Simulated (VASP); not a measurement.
# GaP (R3m) in VASP: notebook

Runs on GaP. Level: LDA. Tasks: single point.

Program: VASP 6.6.1. These are calculated values, not measurements. Logs are shortened: lines on timing, memory, paths and dates and some standing lists are left out, and cuts for length are marked.

### 1 The cell of the first run

Symmetry: R3m, No. 160, trigonal system. Conventional cell: a = 3.873 Å, b = 3.873 Å, c = 9.423 Å, α = 90.00°, β = 90.00°, γ = 120.00°. Ga (site symmetry 3m) has 4 P at 2.36 to 2.37 Å as nearest neighbours. P (site symmetry 3m) is surrounded by 4 Ga at 2.36 to 2.37 Å.

### 2 Single point, LDA (biaxial strain +0.5%)

The input, INCAR:

```
PREC     = Accurate       # precision mode
ENCUT    = 520            # plane-wave cutoff, eV
EDIFF    = 1E-6           # SCF threshold, eV
ISMEAR   = 0              # smearing method
SIGMA    = 0.01           # smearing width, eV
LREAL    = False          # projectors in reciprocal space
LASPH    = True           # aspherical terms in the spheres
NELM     = 60             # most SCF steps
ALGO     = Normal         # electronic algorithm
ISIF     = 2              # what is computed and relaxed
LWAVE    = False          # write WAVECAR
LCHARG   = False          # write CHGCAR
GGA      = CA             # functional
NBANDS   = 16             # bands
LUSENCCL = False
```

The input, KPOINTS:

```
Automatic mesh
0
Gamma
  6 6 6
```

The input, POSCAR:

```
GaP
1.0
   -1.9366779713     -1.1181415464      3.1409060532
    1.9366779713     -1.1181415464      3.1409060532
    0.0000000000      2.2362830978      3.1409060514
Ga P
1 1
Direct
    0.0002883182      0.0002883182      0.0002883182
    0.7497116818      0.7497116818      0.7497116818
```

Potentials or basis: VASP PAW LDA potentials, release 64 (Ga_d, P).

Launch:

```bash
$ cat potpaw_LDA.64/Ga_d/POTCAR potpaw_LDA.64/P/POTCAR > POTCAR
$ mpirun -np 1 vasp_std > vasp.out
```

OUTCAR:

```text
PREC = Accurate
   ENCUT = 520
   EDIFF = 1E-6
   ISMEAR = 0
   LREAL = False
   LASPH = True
   NELM = 60
   ISIF = 2
   GGA = CA

 ion  position               nearest neighbor table
   1  0.000  0.000  0.000-   2 2.36   2 2.37   2 2.37   2 2.37
   2  0.750  0.750  0.750-   1 2.36   1 2.37   1 2.37   1 2.37

  LATTYP: Found a trigonal (rhomboedric) cell.
 ALAT       =     3.8556780101
 COS(alpha) =     0.4954045804

  Lattice vectors:

 A1 = (  -1.9366779713,  -1.1181415464,   3.1409060532)
 A2 = (   1.9366779713,  -1.1181415464,   3.1409060532)
 A3 = (   0.0000000000,   2.2362830978,   3.1409060514)

Analysis of symmetry for initial positions (statically):
=====================================================================
 Subroutine PRICEL returns:
 Original cell was already a primitive cell.

 Routine SETGRP: Setting up the symmetry group for a
 trigonal (rhombohedral) supercell.

 Subroutine GETGRP returns: Found  6 space group operations
 (whereof  6 operations were pure point group operations)
 out of a pool of 12 trial point group operations.

The static configuration has the point symmetry C_3v.

Analysis of symmetry for dynamics (positions and initial velocities):
=====================================================================
 Subroutine PRICEL returns:
 Original cell was already a primitive cell.

 Routine SETGRP: Setting up the symmetry group for a
 trigonal (rhombohedral) supercell.

 Subroutine GETGRP returns: Found  6 space group operations
 (whereof  6 operations were pure point group operations)
 out of a pool of 12 trial point group operations.

The dynamic configuration has the point symmetry C_3v.

 Subroutine INISYM returns: Found  6 space group operations
 (whereof  6 operations are pure point group operations),
 and found     1 'primitive' translations

----------------------------------------------------------------------------------------

                                     Primitive cell

  volume of cell :      40.8094

  direct lattice vectors                    reciprocal lattice vectors
    -1.936677971 -1.118141546  3.140906053    -0.258174052 -0.149056859  0.106126490
     1.936677971 -1.118141546  3.140906053     0.258174052 -0.149056859  0.106126490
     0.000000000  2.236283098  3.140906051     0.000000000  0.298113717  0.106126489

  length of vectors
     3.855678010  3.855678010  3.855678010     0.316440548  0.316440548  0.316440548

  position of ions in fractional coordinates (direct lattice)
     0.000288318  0.000288318  0.000288318
     0.749711682  0.749711682  0.749711682

  ion indices of the primitive-cell ions
   primitive index   ion index
                 1           1
                 2           2

----------------------------------------------------------------------------------------

 KPOINTS: Automatic mesh

Automatic generation of k-mesh.
 Grid dimensions read from file:
 generate k-points for:    6    6    6

 Generating k-lattice:

  Cartesian coordinates                     Fractional coordinates (reciprocal lattice)
    -0.043029009 -0.024842810  0.017687748     0.166666667  0.000000000  0.000000000
     0.043029009 -0.024842810  0.017687748     0.000000000  0.166666667  0.000000000
     0.000000000  0.049685620  0.017687748    -0.000000000 -0.000000000  0.166666667

  Length of vectors
     0.052740091  0.052740091  0.052740091

  Shift w.r.t. Gamma in fractional coordinates (k-lattice)
     0.000000000  0.000000000  0.000000000

 Subroutine IBZKPT returns following result:
 ===========================================

 Found     32 irreducible k-points:

 Following reciprocal coordinates:
            Coordinates               Weight
  0.000000  0.000000  0.000000      1.000000
  0.166667  0.000000  0.000000      6.000000
  0.333333  0.000000  0.000000      6.000000
  0.500000  0.000000  0.000000      3.000000
  0.166667  0.166667  0.000000      6.000000
  0.333333  0.166667  0.000000     12.000000
[... 16 lines left out ...]
  0.500000  0.500000  0.166667      6.000000
 -0.333333  0.500000  0.166667     12.000000
 [... further k-points ...]
   k-points           NKPTS =     32   k-points in BZ     NKDIM =     32   number of bands    NBANDS=     16
   number of dos      NEDOS =    301   number of ions     NIONS =      2
   total plane-waves  NPLWV =  27000
   dimension x,y,z NGX =    30 NGY =   30 NGZ =   30
   dimension x,y,z NGXF=    60 NGYF=   60 NGZF=   60
   ions per type =               1   1
   NGX,Y,Z   is equivalent  to a cutoff of  12.94, 12.94, 12.94 a.u.
   NGXF,Y,Z  is equivalent  to a cutoff of  25.87, 25.87, 25.87 a.u.
 SYSTEM =  unknown system
   PREC   = accura    normal or accurate (medium, high low for compatibility)
   ISTART =      0    job   : 0-new  1-cont  2-samecut
   ICHARG =      2    charge: 1-file 2-atom 10-const
   ISPIN  =      1    spin polarized calculation?
   LNONCOLLINEAR =      F non collinear calculations
   LSORBIT =      F    spin-orbit coupling
   LASPH  =      T    aspherical Exc in radial PAW
   ENCUT  =  520.0 eV  38.22 Ry    6.18 a.u.   7.17  7.17  7.17*2*pi/ulx,y,z
   NELM   =     60;   NELMIN=  2; NELMDL= -5     # of ELM steps
   EDIFF  = 0.1E-05   stopping-criterion for ELM
   LREAL  =      F    real-space projection
   EDIFFG = 0.1E-04   stopping-criterion for IOM
   NSW    =      0    number of steps for IOM
   IBRION =     -1    ionic relax: 0-MD 1-quasi-New 2-CG
   NFREE  =      0    steps in history (QN), initial steepest desc. (CG)
   ISIF   =      2    stress and relaxation
   ISYM   =      2    0-nonsym 1-usesym 2-fastsym
   POTIM  = 0.5000    time-step for ionic-motion
   TEBEG  =    0.0;   TEEND  =   0.0 temperature during run
   PSTRESS=    0.0 pullay stress
   NELECT =      18.0000    total number of electrons
   NUPDOWN=      -1.0000    fix difference up-down
   EMIN   =  10.00;   EMAX   =-10.00  energy-range for DOS
   EFERMI =   0.00;   METHOD = LEGACY
   ISMEAR =     0;   SIGMA  =   0.01  broadening in eV -4-tet -1-fermi 0-gaus
   EFERMI_NEDOS =   21; number of points for ismear=-14 and -15
   IALGO  =     38    algorithm
   IMIX   =      4    mixing-type and parameters
     AMIX     =   0.40;   BMIX     =  1.00
     AMIX_MAG =   1.60;   BMIX_MAG =  1.00
  volume/ion in A,a.u.               =      20.40       137.70
  Fermi-wavevector in a.u.,A,eV,Ry     =   1.246175  2.354928 21.129180  1.552951
  Thomas-Fermi vector in A             =   2.380364
   LORBIT       =      0    0 simple, 1 ext, 2 COOP (PROOUT), +10 PAW based schemes
   GGA     = CA    functional components
   LHFCALC =     F    Hartree Fock is set to
   AEXX    =    0.0000 exact exchange contribution
   IVDW    =     0    specifies the selected vdW correction
   LEPSILON=     F    determine dielectric tensor
   LRPA    =     F    only Hartree local field effects (RPA)
 non-spin polarized calculation
 Gauss-broadening in eV      SIGMA  =   0.01
  energy-cutoff  :      520.00
  volume of cell :       40.81
 maximum number of plane-waves:      1119
 NGX is ok and might be reduce to    30
   NGX = 15   NGY = 15   NGZ = 15

 number of electron      17.9999992 magnetization

 Free energy of the ion-electron system (eV)
  ---------------------------------------------------
  ext. energy  EPLUGINS =         0.00000000
  ---------------------------------------------------
  free energy    TOTEN  =       -10.41834672 eV

  energy without entropy =      -10.41834672  energy(sigma->0) =      -10.41834672

 E-fermi :   4.5514     XC(G=0): -10.1265

 val. band max:        4.4615275614   @ k =   0.0000   0.0000   0.0000
 cond. band min:       5.8480894804   @ k =   0.5000   0.5000   0.5000
 fundamental gap:      1.3865619190
 Fermi energy:         4.5513730788

 k-point     1 :       0.0000    0.0000    0.0000
  band No.  band energies     occupation
      1     -10.2704      2.00000
      2     -10.2700      2.00000
      3     -10.2700      2.00000
      4     -10.1746      2.00000
      5     -10.1746      2.00000
      6      -8.0216      2.00000
[... 8 lines left out ...]
     15      14.2115      0.00000
     16      14.2115      0.00000

 k-point     2 :       0.1667    0.0000    0.0000
  band No.  band energies     occupation
      1     -10.2898      2.00000
      2     -10.2629      2.00000
      3     -10.2625      2.00000
      4     -10.1746      2.00000
      5     -10.1744      2.00000
      6      -7.6706      2.00000
[... 8 lines left out ...]
     15      13.3731      0.00000
     16      14.1674      0.00000

 k-point     3 :       0.3333    0.0000    0.0000
  band No.  band energies     occupation
      1     -10.3255      2.00000
      2     -10.2509      2.00000
      3     -10.2506      2.00000
      4     -10.1716      2.00000
      5     -10.1709      2.00000
      6      -6.7326      2.00000
[... 8 lines left out ...]
     15      13.9592      0.00000
     16      14.0608      0.00000

 k-point     4 :       0.5000    0.0000    0.0000
  band No.  band energies     occupation
      1     -10.3421      2.00000
      2     -10.2467      2.00000
      3     -10.2464      2.00000
      4     -10.1682      2.00000
      5     -10.1672      2.00000
      6      -5.9728      2.00000
[... 8 lines left out ...]
     15      15.9943      0.00000
     16      16.1077      0.00000
[... 324 lines left out ...]
 k-point    22 :      -0.1667    0.3333    0.1667
  band No.  band energies     occupation
      1     -10.3475      2.00000
      2     -10.2376      2.00000
      3     -10.2266      2.00000
      4     -10.1882      2.00000
      5     -10.1644      2.00000
      6      -5.9596      2.00000
[... 8 lines left out ...]
     15      16.0143      0.00000
     16      17.5059      0.00000

 k-point    23 :       0.5000    0.5000    0.1667
  band No.  band energies     occupation
      1     -10.3653      2.00000
      2     -10.2223      2.00000
      3     -10.2155      2.00000
      4     -10.1983      2.00000
      5     -10.1586      2.00000
      6      -5.3890      2.00000
[... 8 lines left out ...]
     15      16.3478      0.00000
     16      17.5463      0.00000

 k-point    24 :      -0.3333    0.5000    0.1667
  band No.  band energies     occupation
      1     -10.3640      2.00000
      2     -10.2267      2.00000
      3     -10.2123      2.00000
      4     -10.1945      2.00000
      5     -10.1619      2.00000
      6      -4.9848      2.00000
[... 8 lines left out ...]
     15      16.2445      0.00000
     16      17.9328      0.00000

 [... further k-points ...]

------------------------ aborting loop because EDIFF is reached ----------------------------------------

  FORCE on cell =-STRESS in cart. coord.  units (eV):
  Direction    XX          YY          ZZ          XY          YZ          ZX
  --------------------------------------------------------------------------------------
  -------------------------------------------------------------------------------------
  Total       -0.9118997     -0.9118997     -0.6780570      0.0000000      0.0000000      0.0000000
  in kB      -35.8011719    -35.8011719    -26.6205094      0.0000000      0.0000000      0.0000000
  external PRESSURE =     -32.7409510 kB  Pullay stress =       0.0000000 kB

 VOLUME and BASIS-vectors are now :
 -----------------------------------------------------------------------------
  energy-cutoff  :      520.00
  volume of cell :       40.81
      direct lattice vectors                 reciprocal lattice vectors
    -1.936677971 -1.118141546  3.140906053    -0.258174052 -0.149056859  0.106126490
     1.936677971 -1.118141546  3.140906053     0.258174052 -0.149056859  0.106126490
     0.000000000  2.236283098  3.140906051     0.000000000  0.298113717  0.106126489

 POSITION                                       TOTAL-FORCE (eV/Angst)
 -----------------------------------------------------------------------------------
      0.00000      0.00000      0.00272         0.000000     -0.000000     -0.000200
      0.00000      0.00000      7.06432         0.000000      0.000000      0.000200
 -----------------------------------------------------------------------------------
    total drift:                               -0.000000     -0.000000      0.000170

  FREE ENERGIE OF THE ION-ELECTRON SYSTEM (eV)
  ---------------------------------------------------
  free  energy   TOTEN  =       -10.4183467163 eV

  energy  without entropy=      -10.4183467163  energy(sigma->0) =      -10.41834672
```

It took 42 s on 1 × NVIDIA H100 80GB with 1 thread of AMD EPYC 7R13 (Zen 3), shared host; peak memory 1.2 GiB.

What came out:

```yaml
Free_energy: -10.4183 eV
Pressure: -3.3 GPa
Band_gap_on_the_k_mesh: 1.39 eV, indirect (least direct gap 1.53 eV)
```

A k mesh can miss the band edges.

### 3 Single point, LDA (biaxial strain -0.5%)

The input, INCAR:

```
SYSTEM = GaP
  ALGO = Normal
  EDIFF = 1E-6
  ENCUT = 520
  ISIF = 2
  ISMEAR = 0
  LASPH = .TRUE.
  LCHARG = .FALSE.
  LREAL = .FALSE.
  LUSENCCL = .FALSE.
  LWAVE = .FALSE.
  NBANDS = 16
  NELM = 80
  PREC = Accurate
  SIGMA = 0.01
```

The input, KPOINTS:

```
k-points
0
G
  6 6 6
  0 0 0
```

The input, POSCAR:

```
GaP
1.0
   -1.9174075437     -1.1070157598      3.1529849397
    1.9174075437     -1.1070157598      3.1529849397
    0.0000000000      2.2140315246      3.1529849379
Ga P
1 1
Direct
   -0.0003022866     -0.0003022866     -0.0003022866
    0.7503022866      0.7503022866      0.7503022866
```

Potentials or basis: VASP PAW LDA potentials, release 64 (Ga_d, P).

Launch:

```bash
$ cat potpaw_LDA.64/Ga_d/POTCAR potpaw_LDA.64/P/POTCAR > POTCAR
$ mpirun -np 1 vasp_std > vasp.out
```

Wall time 40 s (1 × NVIDIA H100 80GB with 1 thread of AMD EPYC 7R13 (Zen 3), shared host); peak memory 1.2 GiB.

Results (log left out):

| Quantity | Value |
| --- | --- |
| Free energy | -10.4290 eV |
| Pressure | -2.0 GPa |
| Band gap on the k mesh | 1.45 eV, indirect (least direct gap 1.68 eV) |

Stress tensor (GPa, compression positive):
```
-1.69  0.00  0.00
 0.00 -1.69  0.00
 0.00  0.00 -2.65
```

Levels at points of the mesh, in eV from the valence-band top:
```
           k point  band 7  band 8  band 9  band 10  band 11  band 12
(0.00, 0.00, 0.00)   -0.05    0.00    0.00     1.68     3.72     3.80
(0.50, 0.00, 0.00)   -6.77   -1.19   -1.16     1.49     4.58     4.61
(0.50, 0.50, 0.00)   -6.90   -2.78   -2.73     1.45     1.66    10.48
(0.50, 0.50, 0.50)   -6.79   -1.13   -1.13     1.59     4.64     4.64
```

A k mesh can miss the band edges.

### 4 Single point, LDA (biaxial strain +1%)

The input, INCAR:

```
SYSTEM = GaP
PREC = Accurate
ENCUT = 520
EDIFF = 1E-6
ISMEAR = 0
SIGMA = 0.01
LREAL = .False.
LASPH = .True.
NELM = 100
ALGO = Normal
ISIF = 2
LWAVE = .False.
LCHARG = .True.
GGA = CA
LELF = .True.
LVHAR = .True.
NBANDS = 16
LUSENCCL = .False.
```

The input, KPOINTS:

```
Automatic mesh
0
Gamma
  6 6 6
  0 0 0
```

The input, POSCAR:

```
GaP
1.0
   -1.9463131851     -1.1237044396      3.1351509082
    1.9463131851     -1.1237044396      3.1351509082
    0.0000000000      2.2474088843      3.1351509064
Ga P
1 1
Direct
    0.0005630901      0.0005630901      0.0005630901
    0.7494369099      0.7494369099      0.7494369099
```

Launch:

```bash
$ cat potpaw_LDA.64/Ga_d/POTCAR potpaw_LDA.64/P/POTCAR > POTCAR
$ mpirun -np 1 vasp_std > vasp.out
```

Wall time 12 s (1 × NVIDIA H100 80GB with 1 thread of AMD EPYC 7R13 (Zen 3), shared host); peak memory 1.2 GiB.

The run converged. Its results:

```yaml
Free_energy: -10.4095 eV
Pressure: -3.9 GPa
Band_gap_on_the_k_mesh: 1.27 eV, indirect (least direct gap 1.43 eV)
```

Stress tensor (GPa, compression positive):
```
-4.46  0.00  0.00
 0.00 -4.46  0.00
 0.00  0.00 -2.67
```

Levels at points of the mesh, in eV from the valence-band top:
| k point | band 6 | band 7 | band 8 | band 9 | band 10 | band 11 | band 12 | band 13 |
| --- | --- | --- | --- | --- | --- | --- | --- | --- |
| (0.00, 0.00, 0.00) | -12.45 | -0.09 | -0.09 | 0.00 | 1.43 | 3.68 | 3.68 | 3.85 |
| (0.50, 0.00, 0.00) | -10.44 | -6.69 | -1.17 | -1.12 | 1.44 | 4.56 | 4.63 | 7.97 |
| (0.50, 0.50, 0.00) | -9.52 | -6.83 | -2.77 | -2.66 | 1.43 | 1.66 | 10.21 | 10.28 |
| (0.50, 0.50, 0.50) | -10.36 | -6.66 | -1.23 | -1.23 | 1.27 | 4.50 | 4.50 | 7.88 |

### 5 Single point, LDA (biaxial strain +2%)

The input, INCAR:

```
SYSTEM = GaP
PREC = Accurate
ENCUT = 520
EDIFF = 1E-6
ISMEAR = 0
SIGMA = 0.01
LREAL = .FALSE.
LASPH = .TRUE.
NELM = 60
ALGO = Normal
ISIF = 2
LWAVE = .FALSE.
LCHARG = .FALSE.
GGA = CA
NBANDS = 16
LUSENCCL = .FALSE.
```

The input, KPOINTS:

```
Automatic mesh
0
G
  6 6 6
  0 0 0
```

The input, POSCAR:

```
GaP
1.0
   -1.9655836126     -1.1348302262      3.1241169955
    1.9655836126     -1.1348302262      3.1241169955
    0.0000000000      2.2696604575      3.1241169937
Ga P
1 1
Direct
    0.0010752216      0.0010752216      0.0010752216
    0.7489247784      0.7489247784      0.7489247784
```

Launch:

```bash
$ cat potpaw_LDA.64/Ga_d/POTCAR potpaw_LDA.64/P/POTCAR > POTCAR
$ mpirun -np 1 vasp_std > vasp.out
```

It took 25 s on 1 × NVIDIA H100 80GB with 1 thread of AMD EPYC 7R13 (Zen 3), shared host; peak memory 1.2 GiB.

The run converged. Its results:

```yaml
Free_energy: -10.3850 eV
Pressure: -5.0 GPa
Band_gap_on_the_k_mesh: 1.05 eV, indirect (least direct gap 1.23 eV)
```

Stress tensor (GPa, compression positive):
```
-6.12  0.00  0.00
 0.00 -6.12  0.00
 0.00  0.00 -2.68
```

Levels at points of the mesh, in eV from the valence-band top:
| k point | band 6 | band 7 | band 8 | band 9 | band 10 | band 11 | band 12 | band 13 |
| --- | --- | --- | --- | --- | --- | --- | --- | --- |
| (0.00, 0.00, 0.00) | -12.38 | -0.17 | -0.17 | 0.00 | 1.23 | 3.58 | 3.58 | 3.93 |
| (0.50, 0.00, 0.00) | -10.44 | -6.66 | -1.19 | -1.11 | 1.38 | 4.49 | 4.64 | 7.90 |
| (0.50, 0.50, 0.00) | -9.52 | -6.80 | -2.81 | -2.60 | 1.36 | 1.68 | 9.94 | 10.11 |
| (0.50, 0.50, 0.50) | -10.28 | -6.60 | -1.32 | -1.32 | 1.05 | 4.39 | 4.39 | 7.74 |

### 6 Overview

| cell | gap on the mesh (eV) | pressure (GPa) |
| --- | --- | --- |
| biaxial strain +0.5% | 1.39 | -3.3 |
| biaxial strain -0.5% | 1.45 | -2.0 |
| biaxial strain +1% | 1.27 | -3.9 |
| biaxial strain +2% | 1.05 | -5.0 |

Alike in all rows: task single point; level LDA; potentials or basis VASP PAW LDA potentials, release 64 (Ga_d, P); no spin polarisation; k mesh 6 × 6 × 6; cutoff (eV) 520; smearing gaussian 0.01 eV.

Absolute energies hang on the potentials; compare differences alone.
